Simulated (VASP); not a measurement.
# Y4Si7Rh8 (a cell with a defect) in VASP: single point with PBEsol

Aim: the single point of Y4Si7Rh8 (a cell with a defect) with PBEsol.

Everything below comes from runs of VASP 6.6.1. Logs are shortened: lines on timing, memory, paths and dates and some standing lists are left out, and cuts for length are marked.

## 1. The cell of the first run

The cell holds a defect, 19 atoms: a = 7.985 Å, b = 7.985 Å, c = 5.666 Å, α = 69.37°, β = 69.37°, γ = 90.00°.

## 2. Single point, PBEsol

Input file INCAR:

```
SYSTEM = Y4Si7Rh8
PREC     = Accurate       ! precision mode
ENCUT    = 520            ! plane-wave cutoff, eV
EDIFF    = 1E-6           ! SCF threshold, eV
ISMEAR   = -1             ! smearing method
SIGMA    = 0.05           ! smearing width, eV
LREAL    = Auto         
LASPH    = .TRUE.         ! aspherical terms in the spheres
NELM     = 60             ! most SCF steps
ALGO     = Normal         ! electronic algorithm
ISIF     = 2              ! what is computed and relaxed
LWAVE    = .FALSE.        ! write WAVECAR
LCHARG   = .TRUE.         ! write CHGCAR
GGA      = PS             ! functional
LELF     = .TRUE.         ! ELF
LVHAR    = .TRUE.       
NBANDS   = 111            ! bands
```

Input file KPOINTS:

```
regular mesh
0
G
  2 2 3
  0 0 0
```

Input file POSCAR:

```
Y4Si7Rh8
1.0
    0.0000000000      7.9847920000      0.0000000000
    7.9847920000      0.0000000000      0.0000000000
    1.9961980000      1.9961980000     -4.9123440000
Rh Y Si
8 4 7
Direct
    0.3802951431      0.1271186045      0.4981121029
    0.1256391098      0.3770828544      0.5002188365
    0.3734005735      0.6243860719      0.4995421738
    0.1250096053      0.8727772366      0.4995362703
    0.8720180823      0.1245165819      0.5024501541
    0.6251346690      0.3713887981      0.5024790609
    0.8777099365      0.6250084259      0.5002277935
    0.6277509095      0.8796730635      0.4980921532
   -0.0011817891      0.0027245118     -0.0071163583
   -0.0050294778      0.4943385709      0.0063637644
    0.5035984525      0.0029733892      0.0062349054
    0.5033661437      0.4982084640     -0.0071450615
    0.1875343507      0.1861782728      0.2517311491
    0.3128298084      0.3105440883      0.7560763253
    0.1912906364      0.6906634441      0.2364991133
    0.3156389864      0.8150171794      0.7476534624
    0.8110620693      0.3104234804     -0.2438715611
    0.6868126121      0.6868992769      0.2517225992
    0.8111675128      0.8122183855      0.7560598362
```

Potentials or basis: VASP PAW PBE potentials, release 64 (Rh_pv, Y_sv, Si).

Command:

```sh
> cat potpaw_PBE.64/Rh_pv/POTCAR potpaw_PBE.64/Y_sv/POTCAR potpaw_PBE.64/Si/POTCAR > POTCAR
> mpirun -np 1 vasp_std > vasp.out
```

OUTCAR:

```text
SYSTEM = Y4Si7Rh8
   PREC = Accurate
   ENCUT = 520
   EDIFF = 1E-6
   ISMEAR = -1
   LREAL = Auto
   LASPH = .TRUE.
   NELM = 60
   ISIF = 2
   GGA = PS

 ion  position               nearest neighbor table
   1  0.380  0.127  0.498-  16 2.34  14 2.35  13 2.36   6 2.77   8 2.79   2 2.85   4 2.87  11 3.12
                            12 3.16   9 3.18  11 3.20
   2  0.126  0.377  0.500-  13 2.36  17 2.36  15 2.36  14 2.37   3 2.79   7 2.80   1 2.85   5 2.85
                             9 3.14  10 3.16  10 3.16  12 3.20
   3  0.373  0.624  0.500-  18 2.35  16 2.36  14 2.36  15 2.36   2 2.79   4 2.80   6 2.85   8 2.87
                            12 3.16  11 3.17  10 3.20  12 3.21
   4  0.125  0.873  0.500-  13 2.35  16 2.36  19 2.36  15 2.36   7 2.79   3 2.80   5 2.85   1 2.87
                             9 3.16  11 3.17  10 3.20   9 3.20
   5  0.872  0.125  0.502-  19 2.35  17 2.35  13 2.36   8 2.77   6 2.79   4 2.85   2 2.85   9 3.13
                            10 3.13  11 3.14   9 3.20
   6  0.625  0.371  0.502-  14 2.35  17 2.35  18 2.36   1 2.77   5 2.79   3 2.85   7 2.85  12 3.13
                            10 3.13  11 3.14  12 3.20
   7  0.878  0.625  0.500-  18 2.36  17 2.36  15 2.36  19 2.37   4 2.79   2 2.80   8 2.85   6 2.85
                            12 3.14  10 3.16  10 3.16   9 3.20
   8  0.628  0.880  0.498-  16 2.34  19 2.35  18 2.36   5 2.77   1 2.79   7 2.85   3 2.87  11 3.12
                             9 3.16  12 3.18  11 3.20
   9  0.999  0.003  0.993-  17 3.03  19 3.04  14 3.07  18 3.09  15 3.09  16 3.09  13 3.10   5 3.13
                             2 3.14   4 3.16   8 3.16   1 3.18   5 3.20   7 3.20   4 3.20  13 3.64
  10  0.995  0.494  0.006-  17 3.04  18 3.07  13 3.07  15 3.08  14 3.09  19 3.09   5 3.13   6 3.13
                            16 3.16   7 3.16   2 3.16   2 3.16   7 3.16   3 3.20   4 3.20  17 3.68
  11  0.504  0.003  0.006-  17 3.03  13 3.07  18 3.07  19 3.07  14 3.07  15 3.09   8 3.12   1 3.12
                            16 3.12   6 3.14   5 3.14   4 3.17   3 3.17   1 3.20   8 3.20  16 3.64
  12  0.503  0.498  0.993-  17 3.03  14 3.04  19 3.07  13 3.09  15 3.09  16 3.09  18 3.10   6 3.13
                             7 3.14   3 3.16   1 3.16   8 3.18   6 3.20   2 3.20   3 3.21  18 3.64
  13  0.188  0.186  0.252-   4 2.35   2 2.36   1 2.36   5 2.36  14 2.43  11 3.07  10 3.07  12 3.09
                             9 3.10   9 3.64
  14  0.313  0.311  0.756-   6 2.35   1 2.35   3 2.36   2 2.37  13 2.43  12 3.04  11 3.07   9 3.07
                            10 3.09  12 3.75
  15  0.191  0.691  0.236-   3 2.36   4 2.36   2 2.36   7 2.36  16 2.40  10 3.08   9 3.09  12 3.09
                            11 3.09
  16  0.316  0.815  0.748-   1 2.34   8 2.34   3 2.36   4 2.36  15 2.40  12 3.09   9 3.09  11 3.12
                            10 3.16  11 3.64
  17  0.811  0.310  0.756-   5 2.35   6 2.35   2 2.36   7 2.36  11 3.03   9 3.03  12 3.03  10 3.04
                            10 3.68
  18  0.687  0.687  0.252-   3 2.35   7 2.36   8 2.36   6 2.36  19 2.43  11 3.07  10 3.07   9 3.09
                            12 3.10  12 3.64
  19  0.811  0.812  0.756-   5 2.35   8 2.35   4 2.36   7 2.37  18 2.43   9 3.04  11 3.07  12 3.07
                            10 3.09   9 3.75

  LATTYP: Found a base centered monoclinic cell.
 ALAT       =    11.2922011391
 B/A-ratio  =     1.0000000000
 C/A-ratio  =     0.5017401935
 COS(beta)  =    -0.4982658420

  Lattice vectors:

 A1 = (   0.0000000000,  -7.9847920000,   0.0000000000)
 A2 = (  -7.9847920000,   0.0000000000,   0.0000000000)
 A3 = (   1.9961980000,   1.9961980000,  -4.9123440000)

Analysis of symmetry for initial positions (statically):
=====================================================================
 Subroutine PRICEL returns:
 Original cell was already a primitive cell.

 Routine SETGRP: Setting up the symmetry group for a
 base centered monoclinic supercell.

 Subroutine GETGRP returns: Found  1 space group operations
 (whereof  1 operations were pure point group operations)
 out of a pool of  4 trial point group operations.

The static configuration has the point symmetry C_1 .

Analysis of symmetry for dynamics (positions and initial velocities):
=====================================================================
 Subroutine PRICEL returns:
 Original cell was already a primitive cell.

 Routine SETGRP: Setting up the symmetry group for a
 base centered monoclinic supercell.

 Subroutine GETGRP returns: Found  1 space group operations
 (whereof  1 operations were pure point group operations)
 out of a pool of  4 trial point group operations.

The dynamic configuration has the point symmetry C_1 .

 Subroutine INISYM returns: Found  1 space group operations
 (whereof  1 operations are pure point group operations),
 and found     1 'primitive' translations

----------------------------------------------------------------------------------------

                                     Primitive cell

  volume of cell :     313.1958

  direct lattice vectors                    reciprocal lattice vectors
     0.000000000  7.984792000  0.000000000     0.000000000  0.125238078  0.050892201
     7.984792000  0.000000000  0.000000000     0.125238078  0.000000000  0.050892201
     1.996198000  1.996198000 -4.912344000     0.000000000  0.000000000 -0.203568805

  length of vectors
     7.984792000  7.984792000  5.665751185     0.135183550  0.135183550  0.203568805

  position of ions in fractional coordinates (direct lattice)
     0.380295143  0.127118604  0.498112103
     0.125639110  0.377082854  0.500218836
     0.373400573  0.624386072  0.499542174
     0.125009605  0.872777237  0.499536270
     0.872018082  0.124516582  0.502450154
     0.625134669  0.371388798  0.502479061
[... 11 lines left out ...]
     0.686812612  0.686899277  0.251722599
     0.811167513  0.812218386  0.756059836

  ion indices of the primitive-cell ions
   primitive index   ion index
                 1           1
                 2           2
                 3           3
                 4           4
                 5           5
                 6           6
[... 11 lines left out ...]
                18          18
                19          19

----------------------------------------------------------------------------------------

 KPOINTS: regular mesh

Automatic generation of k-mesh.
 Grid dimensions read from file:
 generate k-points for:    2    2    3

 Generating k-lattice:

  Cartesian coordinates                     Fractional coordinates (reciprocal lattice)
     0.000000000  0.062619039  0.025446101     0.500000000  0.000000000  0.000000000
     0.062619039  0.000000000  0.025446101     0.000000000  0.500000000  0.000000000
     0.000000000  0.000000000 -0.067856268     0.000000000  0.000000000  0.333333333

  Length of vectors
     0.067591775  0.067591775  0.067856268

  Shift w.r.t. Gamma in fractional coordinates (k-lattice)
     0.000000000  0.000000000  0.000000000

 Subroutine IBZKPT returns following result:
 ===========================================

 Found      8 irreducible k-points:

 Following reciprocal coordinates:
            Coordinates               Weight
  0.000000  0.000000  0.000000      1.000000
  0.500000  0.000000  0.000000      1.000000
  0.000000  0.500000  0.000000      1.000000
  0.500000  0.500000  0.000000      1.000000
  0.000000  0.000000  0.333333      2.000000
  0.500000  0.000000  0.333333      2.000000
  0.000000  0.500000 -0.333333      2.000000
  0.500000  0.500000  0.333333      2.000000
   k-points           NKPTS =      8   k-points in BZ     NKDIM =      8   number of bands    NBANDS=    111
   number of dos      NEDOS =    301   number of ions     NIONS =     19
   total plane-waves  NPLWV = 151200
   dimension x,y,z NGX =    60 NGY =   60 NGZ =   42
   dimension x,y,z NGXF=   120 NGYF=  120 NGZF=   84
   ions per type =               8   4   7
   NGX,Y,Z   is equivalent  to a cutoff of  12.49, 12.49, 12.32 a.u.
   NGXF,Y,Z  is equivalent  to a cutoff of  24.98, 24.98, 24.65 a.u.
 SYSTEM =  Y4Si7Rh8
   PREC   = accura    normal or accurate (medium, high low for compatibility)
   ISTART =      0    job   : 0-new  1-cont  2-samecut
   ICHARG =      2    charge: 1-file 2-atom 10-const
   ISPIN  =      1    spin polarized calculation?
   LNONCOLLINEAR =      F non collinear calculations
   LSORBIT =      F    spin-orbit coupling
   LASPH  =      T    aspherical Exc in radial PAW
   ENCUT  =  520.0 eV  38.22 Ry    6.18 a.u.  14.85 14.85 10.53*2*pi/ulx,y,z
   NELM   =     60;   NELMIN=  2; NELMDL= -5     # of ELM steps
   EDIFF  = 0.1E-05   stopping-criterion for ELM
   LREAL  =      T    real-space projection
   EDIFFG = 0.1E-04   stopping-criterion for IOM
   NSW    =      0    number of steps for IOM
   IBRION =     -1    ionic relax: 0-MD 1-quasi-New 2-CG
   NFREE  =      0    steps in history (QN), initial steepest desc. (CG)
   ISIF   =      2    stress and relaxation
   ISYM   =      2    0-nonsym 1-usesym 2-fastsym
   POTIM  = 0.5000    time-step for ionic-motion
   TEBEG  =    0.0;   TEEND  =   0.0 temperature during run
   PSTRESS=    0.0 pullay stress
   NELECT =     192.0000    total number of electrons
   NUPDOWN=      -1.0000    fix difference up-down
   EMIN   =  10.00;   EMAX   =-10.00  energy-range for DOS
   EFERMI =   0.00;   METHOD = LEGACY
   ISMEAR =    -1;   SIGMA  =   0.05  broadening in eV -4-tet -1-fermi 0-gaus
   EFERMI_NEDOS =   21; number of points for ismear=-14 and -15
   IALGO  =     38    algorithm
   IMIX   =      4    mixing-type and parameters
     AMIX     =   0.40;   BMIX     =  1.00
     AMIX_MAG =   1.60;   BMIX_MAG =  1.00
  volume/ion in A,a.u.               =      16.48       111.24
  Fermi-wavevector in a.u.,A,eV,Ry     =   1.390710  2.628061 26.314679  1.934074
  Thomas-Fermi vector in A             =   2.514619
   LORBIT       =      0    0 simple, 1 ext, 2 COOP (PROOUT), +10 PAW based schemes
   GGA     = PS    functional components
   LHFCALC =     F    Hartree Fock is set to
   AEXX    =    0.0000 exact exchange contribution
   IVDW    =     0    specifies the selected vdW correction
   LEPSILON=     F    determine dielectric tensor
   LRPA    =     F    only Hartree local field effects (RPA)
 non-spin polarized calculation
  energy-cutoff  :      520.00
  volume of cell :      313.20
 maximum number of plane-waves:      8454
 NGX is ok and might be reduce to    60
   NGX = 29   NGY = 29   NGZ = 21

 number of electron     191.9999994 magnetization

 Free energy of the ion-electron system (eV)
  ---------------------------------------------------
  ext. energy  EPLUGINS =         0.00000000
  ---------------------------------------------------
  free energy    TOTEN  =      -152.70558218 eV

  energy without entropy =     -152.63984123  energy(sigma->0) =     -152.67271170

 E-fermi :   8.4614     XC(G=0): -11.9805

 val. band max:        8.4228003373   @ k =   0.5000   0.0000   0.0000
 cond. band min:       8.5869501013   @ k =   0.5000   0.0000   0.3333
 fundamental gap:      0.1641497640
 Fermi energy:         8.4613592675

 k-point     1 :       0.0000    0.0000    0.0000
  band No.  band energies     occupation
      1     -38.3184      2.00000
      2     -38.2967      2.00000
      3     -38.2876      2.00000
      4     -38.2859      2.00000
      5     -38.1651      2.00000
      6     -38.1624      2.00000
[... 100 lines left out ...]
    107      11.1701      0.00000
    108      11.3816      0.00000
[... 775 lines left out ...]
    107      10.6547      0.00000
    108      10.9735      0.00000
 [bands above 108 left out]

------------------------ aborting loop because EDIFF is reached ----------------------------------------

  FORCE on cell =-STRESS in cart. coord.  units (eV):
  Direction    XX          YY          ZZ          XY          YZ          ZX
  --------------------------------------------------------------------------------------
  -------------------------------------------------------------------------------------
  Total        2.6756163      2.6725517     -1.9340887     -0.4210073      0.4349290      0.4358009
  in kB       13.6873201     13.6716430     -9.8939787     -2.1536952      2.2249126      2.2293731
  external PRESSURE =       5.8216614 kB  Pullay stress =       0.0000000 kB

 VOLUME and BASIS-vectors are now :
 -----------------------------------------------------------------------------
  energy-cutoff  :      520.00
  volume of cell :      313.20
      direct lattice vectors                 reciprocal lattice vectors
     0.000000000  7.984792000  0.000000000     0.000000000  0.125238078  0.050892201
     7.984792000  0.000000000  0.000000000     0.125238078  0.000000000  0.050892201
     1.996198000  1.996198000 -4.912344000     0.000000000  0.000000000 -0.203568805

 POSITION                                       TOTAL-FORCE (eV/Angst)
 -----------------------------------------------------------------------------------
      2.00935      4.03091     -2.44690        -0.003177      0.009768      0.002230
      4.00946      2.00174     -2.45725         0.000305      0.000387      0.001871
      5.98278      3.97871     -2.45392         0.003542     -0.001822     -0.003622
      7.96612      1.99535     -2.45389        -0.002768      0.002729     -0.004442
      1.99723      7.96587     -2.46821        -0.003437     -0.013276      0.015008
      3.96851      5.99462     -2.46835        -0.013106     -0.003248      0.014807
[... 11 lines left out ...]
      5.98724      5.98654     -1.23655        -0.001984      0.005702      0.029078
      7.99464      7.98625     -3.71403        -0.001675      0.002121     -0.024974
 -----------------------------------------------------------------------------------
    total drift:                                0.005890     -0.002500      0.003733

  FREE ENERGIE OF THE ION-ELECTRON SYSTEM (eV)
  ---------------------------------------------------
  free  energy   TOTEN  =      -152.7055821754 eV

  energy  without entropy=     -152.6398412279  energy(sigma->0) =     -152.67271170
```

It took 10 min on 1 thread of AMD EPYC 7R13 (Zen 3), shared host; peak memory 0.47 GiB.

What came out:

```yaml
Free_energy: -152.7056 eV
Pressure: 0.6 GPa
Largest_force: 0.030 eV/Å
Band_gap_on_the_k_mesh: zero (bands 96 and 97 overlap by 0.79 eV)
```

Forces in eV/Å, atoms in the order of the input:
```
Rh  -0.003  0.010  0.002
Rh   0.000  0.000  0.002
Rh   0.004 -0.002 -0.004
Rh  -0.003  0.003 -0.004
Rh  -0.003 -0.013  0.015
Rh  -0.013 -0.003  0.015
Rh   0.002  0.000  0.001
Rh   0.009 -0.002  0.003
Y    0.003  0.002 -0.002
Y    0.001  0.001  0.001
Y    0.001  0.001 -0.001
Y    0.001  0.003 -0.003
Si   0.008 -0.002  0.029
Si   0.001 -0.002 -0.024
Si  -0.003 -0.001  0.022
Si  -0.002 -0.003 -0.026
Si   0.002  0.001 -0.030
Si  -0.002  0.006  0.029
Si  -0.002  0.002 -0.025
```

Levels at points of the mesh, in eV from the Fermi level:
| k point | band 94 | band 95 | band 96 | band 97 | band 98 | band 99 |
| --- | --- | --- | --- | --- | --- | --- |
| (0.00, 0.00, 0.00) | -0.79 | -0.54 | -0.31 | -0.29 | -0.26 | 0.29 |
| (0.50, 0.00, 0.00) | -0.74 | -0.43 | -0.38 | -0.09 | -0.04 | 0.32 |
| (0.00, 0.50, 0.00) | -0.74 | -0.43 | -0.38 | -0.09 | -0.04 | 0.32 |
| (0.50, 0.50, 0.00) | -0.62 | -0.33 | -0.09 | 0.22 | 0.23 | 0.31 |

Caveat: the k points lie up to 0.43 Å⁻¹ apart, too coarse for converged energies and pressures of a metal; the PAW data sets were made with another functional, which shifts forces and pressure a little.
